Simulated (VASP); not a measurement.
# ZrPbO4 (P4/mmm) in VASP: a series of runs, part 2 of 2

VASP 6.6.1. Earlier steps stand in the parts before.

## (4) Single point, PBE (11.03 Å³/atom)

This run uses another cell than the first one, of 11.03 Å³/atom.

Contents of INCAR:

```
PREC = Accurate
ENCUT = 520
EDIFF = 1E-6
ISMEAR = 0
SIGMA = 0.1
LREAL = F
LASPH = T
NELM = 80
ALGO = Normal
ISIF = 2
LWAVE = F
LCHARG = F
GGA = PE
NBANDS = 34
```

Contents of KPOINTS:

```
Automatic mesh
0
Gamma
  10 10 8
```

Contents of POSCAR:

```
ZrPbO4
1.0
    3.6004293321      0.0000000000      0.0000000000
    0.0000000000      3.6004293321      0.0000000000
    0.0000000000      0.0000000000      5.1072762330
Zr Pb O
1 1 4
Direct
    0.5000000000      0.5000000000      0.5000000000
    0.0000000000      0.0000000000      0.0000000000
    0.5000000000      0.0000000000      0.7415430562
    0.0000000000      0.5000000000      0.2584569438
    0.5000000000      0.0000000000      0.2584569438
    0.0000000000      0.5000000000      0.7415430562
```

Potentials or basis: VASP PAW PBE potentials, release 64 (Zr_sv, Pb_d, O).

Run with:

```
> cat potpaw_PBE.64/Zr_sv/POTCAR potpaw_PBE.64/Pb_d/POTCAR potpaw_PBE.64/O/POTCAR > POTCAR
> mpirun -np 1 vasp_std > vasp.out
```

OUTCAR:

```text
PREC = Accurate
   ENCUT = 520
   EDIFF = 1E-6
   ISMEAR = 0
   LREAL = F
   LASPH = T
   NELM = 80
   ISIF = 2
   GGA = PE

 ion  position               nearest neighbor table
   1  0.500  0.500  0.500-   3 2.18   4 2.18   5 2.18   6 2.18   3 2.18   5 2.18   4 2.18   6 2.18
                             2 3.61   2 3.61   2 3.61   2 3.61   2 3.61   2 3.61   2 3.61   2 3.61
   2  0.000  0.000  0.000-   3 2.23   4 2.23   5 2.23   6 2.23   4 2.23   6 2.23   3 2.23   5 2.23
                             1 3.61   1 3.61   1 3.61   1 3.61   1 3.61   1 3.61   1 3.61   1 3.61
   3  0.500  0.000  0.742-   1 2.18   1 2.18   2 2.23   2 2.23
   4  0.000  0.500  0.258-   1 2.18   1 2.18   2 2.23   2 2.23
   5  0.500  0.000  0.258-   1 2.18   1 2.18   2 2.23   2 2.23
   6  0.000  0.500  0.742-   1 2.18   1 2.18   2 2.23   2 2.23

  LATTYP: Found a simple tetragonal cell.
 ALAT       =     3.6004293321
 C/A-ratio  =     1.4185186715

  Lattice vectors:

 A1 = (   3.6004293321,   0.0000000000,   0.0000000000)
 A2 = (   0.0000000000,   3.6004293321,   0.0000000000)
 A3 = (   0.0000000000,   0.0000000000,   5.1072762330)

Analysis of symmetry for initial positions (statically):
=====================================================================
[... 187 lines left out ...]

 k-point     1 :       0.0000    0.0000    0.0000
  band No.  band energies     occupation
      1     -40.3451      2.00000
      2     -18.6415      2.00000
      3     -18.3248      2.00000
      4     -18.3248      2.00000
      5     -11.5151      2.00000
      6     -10.3891      2.00000
[... 877 lines left out ...]
     33      16.7570      0.00000
     34      17.5127      0.00000

 [... further k-points ...]

------------------------ aborting loop because EDIFF is reached ----------------------------------------

  FORCE on cell =-STRESS in cart. coord.  units (eV):
  Direction    XX          YY          ZZ          XY          YZ          ZX
  --------------------------------------------------------------------------------------
  -------------------------------------------------------------------------------------
  Total        8.8622537      8.8622537      8.8764403      0.0000000      0.0000000      0.0000000
  in kB      214.4651985    214.4651985    214.8085118      0.0000000      0.0000000      0.0000000
  external PRESSURE =     214.5796363 kB  Pullay stress =       0.0000000 kB

 VOLUME and BASIS-vectors are now :
 -----------------------------------------------------------------------------
  energy-cutoff  :      520.00
  volume of cell :       66.21
      direct lattice vectors                 reciprocal lattice vectors
     3.600429332  0.000000000  0.000000000     0.277744654  0.000000000  0.000000000
     0.000000000  3.600429332  0.000000000     0.000000000  0.277744654  0.000000000
     0.000000000  0.000000000  5.107276233     0.000000000  0.000000000  0.195799082

 POSITION                                       TOTAL-FORCE (eV/Angst)
 -----------------------------------------------------------------------------------
      1.80021      1.80021      2.55364         0.000000     -0.000000      0.000000
      0.00000      0.00000      0.00000         0.000000     -0.000000      0.000000
      1.80021      0.00000      3.78727         0.000000     -0.000000     -0.007084
      0.00000      1.80021      1.32001         0.000000      0.000000      0.007084
      1.80021      0.00000      1.32001         0.000000     -0.000000      0.007084
      0.00000      1.80021      3.78727         0.000000      0.000000     -0.007084
 -----------------------------------------------------------------------------------
    total drift:                                0.000000      0.000000      0.000000

  FREE ENERGIE OF THE ION-ELECTRON SYSTEM (eV)
  ---------------------------------------------------
  free  energy   TOTEN  =       -43.3918558508 eV

  energy  without entropy=      -43.3910805830  energy(sigma->0) =      -43.39146822
```

OSZICAR:

```text
N       E                     dE             d eps       ncg     rms          rms(c)
DAV:   1     0.611892912204E+03    0.61189E+03   -0.25741E+04  7188   0.173E+03
DAV:   2     0.154983114265E+02   -0.59639E+03   -0.55413E+03  8038   0.488E+02
DAV:   3    -0.488192698683E+02   -0.64318E+02   -0.62562E+02  9282   0.168E+02
DAV:   4    -0.526156333276E+02   -0.37964E+01   -0.37834E+01 11598   0.333E+01
DAV:   5    -0.527126228267E+02   -0.96989E-01   -0.96965E-01 10340   0.442E+00    0.274E+01
DAV:   6    -0.433403021706E+02    0.93723E+01   -0.30439E+01 10104   0.554E+01    0.909E+00
DAV:   7    -0.434193666266E+02   -0.79064E-01   -0.23625E+00  8808   0.985E+00    0.711E+00
DAV:   8    -0.434289401879E+02   -0.95736E-02   -0.56693E-01 10000   0.636E+00    0.289E+00
DAV:   9    -0.433896669751E+02    0.39273E-01   -0.14678E-01 10210   0.375E+00    0.394E-01
DAV:  10    -0.433928177037E+02   -0.31507E-02   -0.19613E-02 10526   0.116E+00    0.735E-01
DAV:  11    -0.433918294251E+02    0.98828E-03   -0.21825E-03  8830   0.564E-01    0.185E-01
DAV:  12    -0.433918276259E+02    0.17992E-05   -0.37383E-04 11842   0.216E-01    0.626E-02
DAV:  13    -0.433918561696E+02   -0.28544E-04   -0.82482E-05  8880   0.669E-02    0.780E-03
DAV:  14    -0.433918558508E+02    0.31873E-06   -0.66848E-06  9928   0.159E-02
   1 F= -.43391856E+02 E0= -.43391468E+02  d E =-.775268E-03
```

Run time: 88 s. Hardware: 1 thread of Intel Xeon 6975P-C (Granite Rapids), shared host; peak memory 0.33 GiB.

What came out:

```yaml
Free_energy: -43.3919 eV
Pressure: 21.5 GPa
Largest_force: 0.007 eV/Å
Band_gap_on_the_k_mesh: zero (bands 25 and 26 overlap by 0.35 eV)
```

Forces in eV/Å, atoms in the order of the input:
```
Zr   0.000  0.000  0.000
Pb   0.000  0.000  0.000
O    0.000  0.000 -0.007
O    0.000  0.000  0.007
O    0.000  0.000  0.007
O    0.000  0.000 -0.007
```

Caveat: the cell stands under pressure; spin-orbit coupling is left out, which moves the levels of the heavy elements.

## (5) Overview

| task | cell | k mesh | cutoff (eV) | gap on the mesh (eV) | pressure (GPa) | largest force (eV/Å) |
| --- | --- | --- | --- | --- | --- | --- |
| relaxation of cell and atoms | relaxed from a = 3.755, b = 3.755, c = 5.397 Å, 6 atoms, atomic positions A | 4 × 4 × 4 | 600 | none | 0.0 | 0.01 |
| single point | a = 3.560, b = 3.560, c = 5.050 Å, 6 atoms, atomic positions B | 10 × 10 × 8 | 520 | none | 31.4 | 0.01 |
| single point | a = 3.600, b = 3.600, c = 5.107 Å, 6 atoms, atomic positions C | 10 × 10 × 8 | 520 | none | 21.5 | 0.01 |

Alike in all rows: level PBE; potentials or basis VASP PAW PBE potentials, release 64 (Zr_sv, Pb_d, O); no spin polarisation; smearing gaussian 0.1 eV.

Caveats: some runs use coarse meshes; spin-orbit coupling is left out, which moves the levels of the heavy elements; the cell stands under pressure (at least some runs).

Total energies depend on the potentials used, so only differences within one code and one set of settings carry meaning.
